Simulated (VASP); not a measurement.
# Li2Ca (Fd-3m) in VASP: further runs

The runs below take Li2Ca through single point, with r2SCAN.

Everything below comes from runs of VASP 6.6.1. Logs are shortened: lines on timing, memory, paths and dates and some standing lists are left out, and cuts for length are marked.

### 1 The cell of the first run

The structure is cubic, space group Fd-3m (No. 227). The conventional cell has a = 8.675 Å, b = 8.675 Å, c = 8.675 Å, α = 90.00°, β = 90.00°, γ = 90.00°. Li (site symmetry -3m) has 6 Li at 3.07 Å and 6 Ca at 3.60 Å within 4.0 Å. Within 4.7 Å of Ca (site symmetry -43m) lie 12 Li at 3.60 Å and 4 Ca at 3.76 Å.

### 2 Single point, r2SCAN

Input file POSCAR:

```
Li2Ca
1.0
    0.0000000000      4.3376072894      4.3376072894
    4.3376072894      0.0000000000      4.3376072894
    4.3376072894      4.3376072894      0.0000000000
Li Ca
4 2
Direct
    0.6250000000      0.6250000000      0.6250000000
    0.1250000000      0.6250000000      0.6250000000
    0.6250000000      0.6250000000      0.1250000000
    0.6250000000      0.1250000000      0.6250000000
    0.0000000000      0.0000000000      0.0000000000
    0.2500000000      0.2500000000      0.2500000000
```

Input file INCAR.step1:

```
PREC = Accurate
ENCUT = 520
ISMEAR = 1
SIGMA = 0.1
LREAL = False
LASPH = True
NELM = 80
NBANDS = 25
GGA = PE
ALGO = Normal
EDIFF = 1E-4
LWAVE = True
LCHARG = False
```

Input file INCAR.step2:

```
PREC = Accurate
ENCUT = 520
EDIFF = 1E-6
ISMEAR = 1
SIGMA = 0.1
LREAL = False
LASPH = True
NELM = 80
ALGO = Normal
ISIF = 2
LWAVE = False
LCHARG = False
METAGGA = R2SCAN
LMIXTAU = True
NBANDS = 25
ISTART = 1
```

Input file KPOINTS:

```
Automatic mesh
0
Gamma
  5 5 5
```

Potentials or basis: VASP PAW PBE potentials, release 64 (Li_sv, Ca_sv).

Run with:

```console
cat potpaw_PBE.64/Li_sv/POTCAR potpaw_PBE.64/Ca_sv/POTCAR > POTCAR
cp INCAR.step1 INCAR
mpirun -np 1 vasp_std > vasp.out
cp INCAR.step2 INCAR
mpirun -np 1 vasp_std > vasp.out
```

OUTCAR:

```text
PREC = Accurate
   ENCUT = 520
   EDIFF = 1E-6
   ISMEAR = 1
   LREAL = False
   LASPH = True
   NELM = 80
   ISIF = 2
   METAGGA = R2SCAN
   ISTART = 1

 ion  position               nearest neighbor table
   1  0.625  0.625  0.625-
   2  0.125  0.625  0.625-
   3  0.625  0.625  0.125-
   4  0.625  0.125  0.625-
   5  0.000  0.000  0.000-
   6  0.250  0.250  0.250-

  LATTYP: Found a face centered cubic cell.
 ALAT       =     8.6752145788

  Lattice vectors:

 A1 = (   0.0000000000,   4.3376072894,   4.3376072894)
 A2 = (   4.3376072894,   0.0000000000,   4.3376072894)
 A3 = (   4.3376072894,   4.3376072894,   0.0000000000)

Analysis of symmetry for initial positions (statically):
=====================================================================
 Subroutine PRICEL returns:
 Original cell was already a primitive cell.

 Routine SETGRP: Setting up the symmetry group for a
 face centered cubic supercell.

 Subroutine GETGRP returns: Found 48 space group operations
 (whereof 24 operations were pure point group operations)
 out of a pool of 48 trial point group operations.

The static configuration has the point symmetry T_d .
 The point group associated with its full space group is O_h .

Analysis of symmetry for dynamics (positions and initial velocities):
=====================================================================
 Subroutine PRICEL returns:
 Original cell was already a primitive cell.

 Routine SETGRP: Setting up the symmetry group for a
 face centered cubic supercell.

 Subroutine GETGRP returns: Found 48 space group operations
 (whereof 24 operations were pure point group operations)
 out of a pool of 48 trial point group operations.

The dynamic configuration has the point symmetry T_d .
 The point group associated with its full space group is O_h .

 Subroutine INISYM returns: Found 48 space group operations
 (whereof 24 operations are pure point group operations),
 and found     1 'primitive' translations

----------------------------------------------------------------------------------------

                                     Primitive cell

  volume of cell :     163.2227

  direct lattice vectors                    reciprocal lattice vectors
     0.000000000  4.337607289  4.337607289    -0.115270924  0.115270924  0.115270924
     4.337607289  0.000000000  4.337607289     0.115270924 -0.115270924  0.115270924
     4.337607289  4.337607289  0.000000000     0.115270924  0.115270924 -0.115270924

  length of vectors
     6.134303057  6.134303057  6.134303057     0.199655097  0.199655097  0.199655097

  position of ions in fractional coordinates (direct lattice)
     0.625000000  0.625000000  0.625000000
     0.125000000  0.625000000  0.625000000
     0.625000000  0.625000000  0.125000000
     0.625000000  0.125000000  0.625000000
     0.000000000  0.000000000  0.000000000
     0.250000000  0.250000000  0.250000000

  ion indices of the primitive-cell ions
   primitive index   ion index
                 1           1
                 2           2
                 3           3
                 4           4
                 5           5
                 6           6

----------------------------------------------------------------------------------------

 KPOINTS: Automatic mesh

Automatic generation of k-mesh.
 Grid dimensions read from file:
 generate k-points for:    5    5    5

 Generating k-lattice:

  Cartesian coordinates                     Fractional coordinates (reciprocal lattice)
    -0.023054185  0.023054185  0.023054185     0.200000000  0.000000000  0.000000000
     0.023054185 -0.023054185  0.023054185     0.000000000  0.200000000  0.000000000
     0.023054185  0.023054185 -0.023054185     0.000000000  0.000000000  0.200000000

  Length of vectors
     0.039931019  0.039931019  0.039931019

  Shift w.r.t. Gamma in fractional coordinates (k-lattice)
     0.000000000  0.000000000  0.000000000

 Subroutine IBZKPT returns following result:
 ===========================================

 Found     10 irreducible k-points:

 Following reciprocal coordinates:
            Coordinates               Weight
  0.000000  0.000000  0.000000      1.000000
  0.200000  0.000000  0.000000      8.000000
  0.400000  0.000000  0.000000      8.000000
  0.200000  0.200000  0.000000      6.000000
  0.400000  0.200000  0.000000     24.000000
 -0.400000  0.200000  0.000000     24.000000
 -0.200000  0.200000  0.000000     12.000000
  0.400000  0.400000  0.000000      6.000000
 -0.400000  0.400000  0.000000     12.000000
 -0.400000  0.400000  0.200000     24.000000
   k-points           NKPTS =     10   k-points in BZ     NKDIM =     10   number of bands    NBANDS=     25
   number of dos      NEDOS =    301   number of ions     NIONS =      6
   total plane-waves  NPLWV = 110592
   dimension x,y,z NGX =    48 NGY =   48 NGZ =   48
   dimension x,y,z NGXF=    96 NGYF=   96 NGZF=   96
   ions per type =               4   2
   NGX,Y,Z   is equivalent  to a cutoff of  13.01, 13.01, 13.01 a.u.
   NGXF,Y,Z  is equivalent  to a cutoff of  26.02, 26.02, 26.02 a.u.
 SYSTEM =  unknown system
   PREC   = accura    normal or accurate (medium, high low for compatibility)
   ISTART =      1    job   : 0-new  1-cont  2-samecut
   ICHARG =      0    charge: 1-file 2-atom 10-const
   ISPIN  =      1    spin polarized calculation?
   LNONCOLLINEAR =      F non collinear calculations
   LSORBIT =      F    spin-orbit coupling
   LASPH  =      T    aspherical Exc in radial PAW
   ENCUT  =  520.0 eV  38.22 Ry    6.18 a.u.  11.41 11.41 11.41*2*pi/ulx,y,z
   NELM   =     80;   NELMIN=  2; NELMDL=  0     # of ELM steps
   EDIFF  = 0.1E-05   stopping-criterion for ELM
   LREAL  =      F    real-space projection
   EDIFFG = 0.1E-04   stopping-criterion for IOM
   NSW    =      0    number of steps for IOM
   IBRION =     -1    ionic relax: 0-MD 1-quasi-New 2-CG
   NFREE  =      0    steps in history (QN), initial steepest desc. (CG)
   ISIF   =      2    stress and relaxation
   ISYM   =      2    0-nonsym 1-usesym 2-fastsym
   POTIM  = 0.5000    time-step for ionic-motion
   TEBEG  =    0.0;   TEEND  =   0.0 temperature during run
   PSTRESS=    0.0 pullay stress
   NELECT =      32.0000    total number of electrons
   NUPDOWN=      -1.0000    fix difference up-down
   EMIN   =  10.00;   EMAX   =-10.00  energy-range for DOS
   EFERMI =   0.00;   METHOD = LEGACY
   ISMEAR =     1;   SIGMA  =   0.10  broadening in eV -4-tet -1-fermi 0-gaus
   EFERMI_NEDOS =   21; number of points for ismear=-14 and -15
   IALGO  =     38    algorithm
   IMIX   =      4    mixing-type and parameters
     AMIX     =   0.40;   BMIX     =  1.00
     AMIX_MAG =   1.60;   BMIX_MAG =  1.00
  volume/ion in A,a.u.               =      27.20       183.58
  Fermi-wavevector in a.u.,A,eV,Ry     =   0.951038  1.797201 12.306109  0.904474
  Thomas-Fermi vector in A             =   2.079471
   LORBIT       =      0    0 simple, 1 ext, 2 COOP (PROOUT), +10 PAW based schemes
   METAGGA = R2SCAN    functional components
   LHFCALC =     F    Hartree Fock is set to
   AEXX    =    0.0000 exact exchange contribution
   IVDW    =     0    specifies the selected vdW correction
   LEPSILON=     F    determine dielectric tensor
   LRPA    =     F    only Hartree local field effects (RPA)
 non-spin polarized calculation
 Methfessel and Paxton  Order N= 1 SIGMA  =   0.10
  energy-cutoff  :      520.00
  volume of cell :      163.22
 maximum number of plane-waves:      4477
 NGX is ok and might be reduce to    48
   NGX = 23   NGY = 23   NGZ = 23

 number of electron      31.9999987 magnetization

 Free energy of the ion-electron system (eV)
  ---------------------------------------------------
  ext. energy  EPLUGINS =         0.00000000
  ---------------------------------------------------
  free energy    TOTEN  =       -23.66816706 eV

  energy without entropy =      -23.65866830  energy(sigma->0) =      -23.66500081

 E-fermi :   1.3409     XC(G=0):  -7.8848

 val. band max:        1.3311244699   @ k =   0.2000   0.2000   0.0000
 cond. band min:       1.3447142417   @ k =  -0.4000   0.2000   0.0000
 fundamental gap:      0.0135897718
 Fermi energy:         1.3409072110

 k-point     1 :       0.0000    0.0000    0.0000
  band No.  band energies     occupation
      1     -46.5275      2.00000
      2     -46.5152      2.00000
      3     -46.5152      2.00000
      4     -46.5152      2.00000
      5     -42.4333      2.00000
      6     -42.4173      2.00000
[... 17 lines left out ...]
     24       5.3417      0.00000
     25       5.3417      0.00000

 k-point     2 :       0.2000    0.0000    0.0000
  band No.  band energies     occupation
      1     -46.5266      2.00000
      2     -46.5160      2.00000
      3     -46.5151      2.00000
      4     -46.5151      2.00000
      5     -42.4321      2.00000
      6     -42.4184      2.00000
[... 17 lines left out ...]
     24       5.1887      0.00000
     25       5.1887      0.00000

 k-point     3 :       0.4000    0.0000    0.0000
  band No.  band energies     occupation
      1     -46.5248      2.00000
      2     -46.5178      2.00000
      3     -46.5151      2.00000
      4     -46.5151      2.00000
      5     -42.4298      2.00000
      6     -42.4208      2.00000
[... 17 lines left out ...]
     24       4.7029      0.00000
     25       5.2796      0.00000

 k-point     4 :       0.2000    0.2000    0.0000
  band No.  band energies     occupation
      1     -46.5263      2.00000
      2     -46.5163      2.00000
      3     -46.5151      2.00000
      4     -46.5151      2.00000
      5     -42.4317      2.00000
      6     -42.4189      2.00000
[... 17 lines left out ...]
     24       5.1544      0.00000
     25       5.1560      0.00000

 k-point     5 :       0.4000    0.2000    0.0000
  band No.  band energies     occupation
      1     -46.5246      2.00000
      2     -46.5180      2.00000
      3     -46.5151      2.00000
      4     -46.5151      2.00000
      5     -42.4296      2.00000
      6     -42.4210      2.00000
[... 17 lines left out ...]
     24       4.7377      0.00000
     25       5.1294      0.00000

 k-point     6 :      -0.4000    0.2000    0.0000
  band No.  band energies     occupation
      1     -46.5237      2.00000
      2     -46.5189      2.00000
      3     -46.5151      2.00000
      4     -46.5151      2.00000
      5     -42.4284      2.00000
      6     -42.4222      2.00000
[... 17 lines left out ...]
     24       4.5319      0.00000
     25       5.1016      0.00000

 k-point     7 :      -0.2000    0.2000    0.0000
  band No.  band energies     occupation
      1     -46.5254      2.00000
      2     -46.5172      2.00000
      3     -46.5151      2.00000
      4     -46.5151      2.00000
      5     -42.4305      2.00000
      6     -42.4201      2.00000
[... 17 lines left out ...]
     24       5.1187      0.00000
     25       5.1216      0.00000

 k-point     8 :       0.4000    0.4000    0.0000
  band No.  band energies     occupation
      1     -46.5233      2.00000
      2     -46.5194      2.00000
      3     -46.5150      2.00000
      4     -46.5150      2.00000
      5     -42.4278      2.00000
      6     -42.4228      2.00000
[... 17 lines left out ...]
     24       4.5957      0.00000
     25       4.5957      0.00000

 k-point     9 :      -0.4000    0.4000    0.0000
  band No.  band energies     occupation
      1     -46.5219      2.00000
      2     -46.5207      2.00000
      3     -46.5151      2.00000
      4     -46.5151      2.00000
      5     -42.4261      2.00000
      6     -42.4245      2.00000
[... 17 lines left out ...]
     24       4.5779      0.00000
     25       4.6921      0.00000

 k-point    10 :      -0.4000    0.4000    0.2000
  band No.  band energies     occupation
      1     -46.5228      2.00000
      2     -46.5197      2.00000
      3     -46.5151      2.00000
      4     -46.5151      2.00000
      5     -42.4273      2.00000
      6     -42.4233      2.00000
[... 17 lines left out ...]
     24       4.6711      0.00000
     25       4.7124      0.00000

------------------------ aborting loop because EDIFF is reached ----------------------------------------

  FORCE on cell =-STRESS in cart. coord.  units (eV):
  Direction    XX          YY          ZZ          XY          YZ          ZX
  --------------------------------------------------------------------------------------
  -------------------------------------------------------------------------------------
  Total        0.6792176      0.6792176      0.6792176     -0.0000000      0.0000000     -0.0000000
  in kB        6.6671288      6.6671288      6.6671288     -0.0000000      0.0000000     -0.0000000
  external PRESSURE =       6.6671288 kB  Pullay stress =       0.0000000 kB

 VOLUME and BASIS-vectors are now :
 -----------------------------------------------------------------------------
  energy-cutoff  :      520.00
  volume of cell :      163.22
      direct lattice vectors                 reciprocal lattice vectors
     0.000000000  4.337607289  4.337607289    -0.115270924  0.115270924  0.115270924
     4.337607289  0.000000000  4.337607289     0.115270924 -0.115270924  0.115270924
     4.337607289  4.337607289  0.000000000     0.115270924  0.115270924 -0.115270924

 POSITION                                       TOTAL-FORCE (eV/Angst)
 -----------------------------------------------------------------------------------
      5.42201      5.42201      5.42201         0.000000     -0.000000     -0.000000
      5.42201      3.25321      3.25321         0.000000     -0.000000     -0.000000
      3.25321      3.25321      5.42201         0.000000     -0.000000     -0.000000
      3.25321      5.42201      3.25321         0.000000     -0.000000     -0.000000
      0.00000      0.00000      0.00000        -0.000000     -0.000000     -0.000000
      2.16880      2.16880      2.16880         0.000000      0.000000      0.000000
 -----------------------------------------------------------------------------------
    total drift:                                0.000000      0.000000      0.000000

  FREE ENERGIE OF THE ION-ELECTRON SYSTEM (eV)
  ---------------------------------------------------
  free  energy   TOTEN  =       -23.6681670555 eV

  energy  without entropy=      -23.6586683047  energy(sigma->0) =      -23.66500081
```

Run time: 2.9 min. Hardware: 1 thread of Intel Xeon Platinum 8488C (Sapphire Rapids), shared host; peak memory 0.36 GiB.

Results:

```
Free energy            : -23.6682 eV
Band gap on the k mesh : zero (bands 16 and 17 overlap by 0.54 eV)
```

Levels at points of the mesh, in eV from the Fermi level:
| k point | band 12 | band 13 | band 14 | band 15 | band 16 | band 17 | band 18 | band 19 |
| --- | --- | --- | --- | --- | --- | --- | --- | --- |
| (0.00, 0.00, 0.00) | -23.84 | -4.08 | 0.27 | 0.27 | 0.27 | 0.63 | 0.68 | 0.68 |

Caveat: the cutoff is under 1.25 times the usual one of these potentials, so pressure, stress and relaxed cells hold a basis-set (Pulay) error; the PAW data sets were made with another functional, which shifts forces and pressure a little.

### 3 Single point, r2SCAN

This run uses another cell than the first one, of 27.78 Å³/atom.

POSCAR, as its differences from that of step 2:

```diff
@@ -2,5 +2,5 @@
 1.0
-    0.0000000000      4.3376072894      4.3376072894
-    4.3376072894      0.0000000000      4.3376072894
-    4.3376072894      4.3376072894      0.0000000000
+    0.0000000000      4.3681548261      4.3681548261
+    4.3681548261      0.0000000000      4.3681548261
+    4.3681548261      4.3681548261      0.0000000000
 Li Ca
```

Input file INCAR.step1:

```
  ALGO = Normal
  EDIFF = 1E-4
  ENCUT = 520
  GGA = PE
  ISMEAR = 1
  LASPH = T
  LCHARG = F
  LREAL = F
  LWAVE = T
  NBANDS = 25
  NELM = 60
  PREC = Accurate
  SIGMA = 0.1
```

Input file INCAR.step2:

```
  ALGO = Normal
  EDIFF = 1E-7
  ENCUT = 520
  ISIF = 2
  ISMEAR = 1
  ISTART = 1
  LASPH = T
  LCHARG = F
  LMIXTAU = T
  LREAL = F
  LWAVE = F
  METAGGA = R2SCAN
  NBANDS = 25
  NELM = 60
  PREC = Accurate
  SIGMA = 0.1
```

Input file KPOINTS:

```
k-points
0
Gamma
  5 5 5
```

Potentials or basis: VASP PAW PBE potentials, release 64 (Li_sv, Ca_sv).

Run with:

```console
cat potpaw_PBE.64/Li_sv/POTCAR potpaw_PBE.64/Ca_sv/POTCAR > POTCAR
cp INCAR.step1 INCAR
mpirun -np 1 vasp_std > vasp.out
cp INCAR.step2 INCAR
mpirun -np 1 vasp_std > vasp.out
```

Wall time 3.7 min (1 thread of Intel Xeon Platinum 8488C (Sapphire Rapids), shared host); peak memory 0.37 GiB.

Results (log left out):

* Free energy: -23.6818 eV
* Band gap on the k mesh: zero (bands 16 and 17 overlap by 0.55 eV)

Levels at points of the mesh, in eV from the Fermi level:
```
           k point  band 12  band 13  band 14  band 15  band 16  band 17  band 18  band 19
(0.00, 0.00, 0.00)   -23.88    -4.04     0.28     0.28     0.28     0.63     0.69     0.69
```

Caveat: the cutoff is under 1.25 times the usual one of these potentials, so pressure, stress and relaxed cells hold a basis-set (Pulay) error; the PAW data sets were made with another functional, which shifts forces and pressure a little.
